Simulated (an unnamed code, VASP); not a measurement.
**Cross-check of Pd (fcc) between VASP and the unnamed code**

One calculation is typed for both programs; each brings its own data sets. How far apart do they land? The cell is taken from a series of runs on this material, whose earlier steps may have relaxed, scaled, displaced or heated it; both programs get it as it stands.

Program: the unnamed code. Level of theory: plane waves, with VASP 6.6.1 beside it; PBE0. Results are calculated unless marked as measured.

## 1. Set-up

Symmetry: Fm-3m, No. 225, cubic system. Conventional cell: a = 3.876 Å, b = 3.876 Å, c = 3.876 Å, α = 90.00°, β = 90.00°, γ = 90.00°. Nearest to Pd lie 12 Pd at 2.74 Å.

Structure file:

```xyz
1
Lattice="0.0000 1.9378 1.9378 1.9378 0.0000 1.9378 1.9378 1.9378 0.0000" Properties=species:S:1:pos:R:3 pbc="T T T"
Pd    0.0000    0.0000    0.0000
```

## 2. VASP: single point, PBE0

With cell and atoms fixed, the geometry can't cause a difference; cores, projectors, grids and the points listed under the comparison can.

Lines of VASP's logs that name or quote its potential files are left out.

The run reads the wave functions of an earlier VASP run, which isn't shown here.

INCAR reads:

```
SYSTEM = Pd
PREC = Accurate
ENCUT = 400
EDIFF = 1E-06
NELM = 100
ISMEAR = -1
SIGMA = 0.05
LREAL = .FALSE.
ALGO = Normal
LHFCALC = .TRUE.
AEXX = 0.25
GGA = PE
LASPH = .TRUE.
NBANDS = 11
PRECFOCK = Fast
LORBIT = 11
LWAVE = .FALSE.
LCHARG = .FALSE.
KPAR = 8
ISIF = 2
```

POSCAR reads:

```
Pd
1.0
    0.0000000000      1.9378424874      1.9378424874
    1.9378424874      0.0000000000      1.9378424874
    1.9378424874      1.9378424874      0.0000000000
Pd
1
Direct
    0.0000000000      0.0000000000      0.0000000000
```

KPOINTS reads:

```
Automatic mesh
0
Gamma
10 10 10
0 0 0
```

The projector-augmented-wave data sets are Pd (PBE family, release 64).

On the command line:

```
$ mpirun -np 8 vasp_std
```

Numbers of over 12 decimals in the logs are rounded to 6 here.

What it wrote:

```text
[banner, memory and clock lines left out]
running    8 mpi-ranks, on    1 nodes
 distrk:  each k-point on    1 cores,    8 groups
 distr:  one band on    1 cores,    1 groups

 POSCAR found type information on POSCAR Pd
 POSCAR found :  1 types and       1 ions
|                                                                             |
|           W    W    AA    RRRRR   N    N  II  N    N   GGGG   !!!           |
|           W    W   A  A   R    R  NN   N  II  NN   N  G    G  !!!           |
|           W    W  A    A  R    R  N N  N  II  N N  N  G       !!!           |
|           W WW W  AAAAAA  RRRRR   N  N N  II  N  N N  G  GGG   !            |
|           WW  WW  A    A  R   R   N   NN  II  N   NN  G    G                |
|           W    W  A    A  R    R  N    N  II  N    N   GGGG   !!!           |
|                                                                             |
|     For optimal performance we recommend to set                             |
|       NCORE = 2 up to number-of-cores-per-socket                            |
|     NCORE specifies how many cores store one orbital (NPAR=cpu/NCORE).      |
|     This setting can greatly improve the performance of VASP for DFT.       |
|     The default, NCORE=1 might be grossly inefficient on modern             |
|     multi-core architectures or massively parallel machines. Do your        |
|     Unfortunately you need to use the default for GW and RPA                |
|     calculations (for HF NCORE is supported but not extensively tested      |
|     yet).                                                                   |
|                                                                             |

 LDA part: xc-table for (Slater+PW92), standard interpolation
 found WAVECAR, reading the header
 POSCAR, INCAR and KPOINTS ok, starting setup
 FFT: planning ... GRIDC
 FFT: planning ... GRID_SOFT
 FFT: planning ... GRID
 reading WAVECAR
 the WAVECAR file was read successfully
 initial charge from wavefunction
 entering main loop
       N       E                     dE             d eps       ncg     rms          rms(c)
DAV:   1    -0.651300623394E+01   -0.65130E+01   -0.48844E-01  1367   0.395E+00    0.974E-01
DAV:   2    -0.652756147460E+01   -0.14555E-01   -0.31595E-02  1376   0.129E+00    0.770E-01
DAV:   3    -0.652542103733E+01    0.21404E-02   -0.95472E-03  1298   0.911E-01    0.484E-01
DAV:   4    -0.652563473670E+01   -0.21370E-03   -0.17488E-03  1304   0.306E-01    0.306E-01
DAV:   5    -0.652565139280E+01   -0.16656E-04   -0.73684E-05  1246   0.475E-02    0.181E-01
DAV:   6    -0.652565949431E+01   -0.81015E-05   -0.24379E-05  1241   0.509E-02    0.104E-01
DAV:   7    -0.652570187715E+01   -0.42383E-04   -0.63234E-06  1148   0.217E-02    0.612E-02
DAV:   8    -0.652577229978E+01   -0.70423E-04   -0.21851E-06   718   0.853E-03    0.372E-02
DAV:   9    -0.652588089444E+01   -0.10859E-03   -0.35167E-06   721   0.110E-02    0.238E-02
DAV:  10    -0.652601810497E+01   -0.13721E-03   -0.48431E-06   679   0.124E-02    0.168E-02
DAV:  11    -0.652613017457E+01   -0.11207E-03   -0.50156E-06   643   0.119E-02    0.125E-02
DAV:  12    -0.652618746776E+01   -0.57293E-04   -0.31825E-06   622   0.838E-03    0.905E-03
DAV:  13    -0.652621999976E+01   -0.32532E-04   -0.13783E-06   607   0.446E-03    0.624E-03
DAV:  14    -0.652624550751E+01   -0.25508E-04   -0.60889E-07   607   0.251E-03    0.421E-03
[...]
DAV:  18    -0.652630322781E+01   -0.18395E-04   -0.92201E-08   589   0.804E-04    0.931E-04
DAV:  19    -0.652635592429E+01   -0.52696E-04   -0.12878E-07   574   0.938E-04    0.689E-04
DAV:  20    -0.652650869725E+01   -0.15277E-03   -0.29867E-07   571   0.144E-03    0.614E-04
DAV:  21    -0.652684033692E+01   -0.33164E-03   -0.74465E-07   571   0.228E-03    0.682E-04
DAV:  22    -0.652717196815E+01   -0.33163E-03   -0.11368E-06   571   0.276E-03    0.726E-04
DAV:  23    -0.652726618571E+01   -0.94218E-04   -0.58946E-07   571   0.195E-03    0.603E-04
DAV:  24    -0.652727319380E+01   -0.70081E-05   -0.95276E-08   565   0.894E-04    0.418E-04
DAV:  25    -0.652727343123E+01   -0.23743E-06   -0.89628E-09   562   0.377E-04
   1 F= -.65272734E+01 E0= -.65268401E+01  d E =-.866667E-03
```

From OUTCAR (step 2):

```text
ion  position               nearest neighbor table
   1  0.000  0.000  0.000-

  LATTYP: Found a face centered cubic cell.
 ALAT       =     3.8756849748

 Subroutine GETGRP returns: Found 48 space group operations
 (whereof 48 operations were pure point group operations)

The static configuration has the point symmetry O_h .

 Found     47 irreducible k-points:

   k-points           NKPTS =     47   k-points in BZ     NKDIM =   1000   number of bands    NBANDS=     11

   dimension x,y,z NGX =    18 NGY =   18 NGZ =   18
   dimension x,y,z NGXF=    36 NGYF=   36 NGZF=   36

   ENCUT  =  400.0 eV  29.40 Ry    5.42 a.u.   4.47  4.47  4.47*2*pi/ulx,y,z

   NELECT =      10.0000    total number of electrons

 k-points in reciprocal lattice and weights: Automatic mesh
   0.00000000  0.00000000  0.00000000       0.001
   0.10000000  0.00000000  0.00000000       0.008
   0.20000000  0.00000000  0.00000000       0.008
   0.30000000  0.00000000  0.00000000       0.008
   0.40000000  0.00000000  0.00000000       0.008
   0.50000000  0.00000000  0.00000000       0.004
   0.10000000  0.10000000  0.00000000       0.006
   0.20000000  0.10000000  0.00000000       0.024
   0.30000000  0.10000000  0.00000000       0.024
[...]
-0.30000000  0.40000000  0.20000000       0.024
  -0.30000000  0.50000000  0.20000000       0.012

  exchange ACFDT corr.  =         0.00000000  see jH, gK, PRB 81, 115126

 average (electrostatic) potential at core
       1 -63.7723

 E-fermi :   9.1811

 k-point     1 :       0.0000    0.0000    0.0000
  band No.  band energies     occupation
    ...
      2       5.5339      2.00000
      3       5.5339      2.00000
      4       5.5339      2.00000
      5       7.1387      2.00000
      6       7.1387      2.00000
      7      28.4515      0.00000
      8      33.5223      0.00000
      9      33.5223      0.00000
     10      33.5223      0.00000
     11      38.6570      0.00000

 k-point     2 :       0.1000    0.0000    0.0000
  band No.  band energies     occupation
    ...
      2       5.4169      2.00000
      3       5.6713      2.00000
      4       5.6713      2.00000
      5       7.0917      2.00000
      6       7.0917      2.00000
      7      28.8389      0.00000
      8      31.4651      0.00000
      9      33.9705      0.00000
     10      33.9705      0.00000
     11      39.5486      0.00000

 k-point     3 :       0.2000    0.0000    0.0000
  band No.  band energies     occupation
    ...
      2       5.4166      2.00000
      3       5.8457      2.00000
      4       5.8457      2.00000
      5       7.2095      2.00000
      6       7.2095      2.00000
      7      27.7706      0.00000
      8      29.7490      0.00000
      9      35.0635      0.00000
     10      35.0635      0.00000
     11      37.7356      0.00000

  Total        0.4218989      0.4218989      0.4218989      0.0000000      0.0000000      0.0000000
  in kB       46.4444163     46.4444163     46.4444163      0.0000000      0.0000000      0.0000000
  external PRESSURE =      46.4444163 kB  Pullay stress =       0.0000000 kB

  energy-cutoff  :      400.00
  volume of cell :       14.55
      direct lattice vectors                 reciprocal lattice vectors
     0.000000000  1.937842487  1.937842487    -0.258018907  0.258018907  0.258018907
     1.937842487  0.000000000  1.937842487     0.258018907 -0.258018907  0.258018907
     1.937842487  1.937842487  0.000000000     0.258018907  0.258018907 -0.258018907

 POSITION                                       TOTAL-FORCE (eV/Angst)
 -----------------------------------------------------------------------------------
      0.00000      0.00000      0.00000         0.000000      0.000000     -0.000000
 -----------------------------------------------------------------------------------
    total drift:                               -0.000000     -0.000000     -0.000000

  FREE ENERGIE OF THE ION-ELECTRON SYSTEM (eV)
  ---------------------------------------------------
  free  energy   TOTEN  =        -6.5272734312 eV

  energy  without entropy=       -6.5264067645  energy(sigma->0) =       -6.52684010

 total charge
# of ion       s       p       d       tot
------------------------------------------
    1        0.536   0.444   8.622   9.603

[... 3 further parts left out ...]
```

The run ends at a pressure of 4.64 GPa.

(Continued in part 2 of 2.)

[Lines on the potential files, build, host, timing and source positions are cut from VASP's logs without a mark.]

[Logs are printed without paths, hosts, clocks, repeated set-up lines and the standing remarks that a program may print on its own settings, such as how far it seeks lower states.]

[Hosts, paths, dates, database ids (printed as entryN), source tags and the programs' standing remarks are cut or masked in the printed files.]

[VASP runs that did not converge can be left out without a line of their own.]
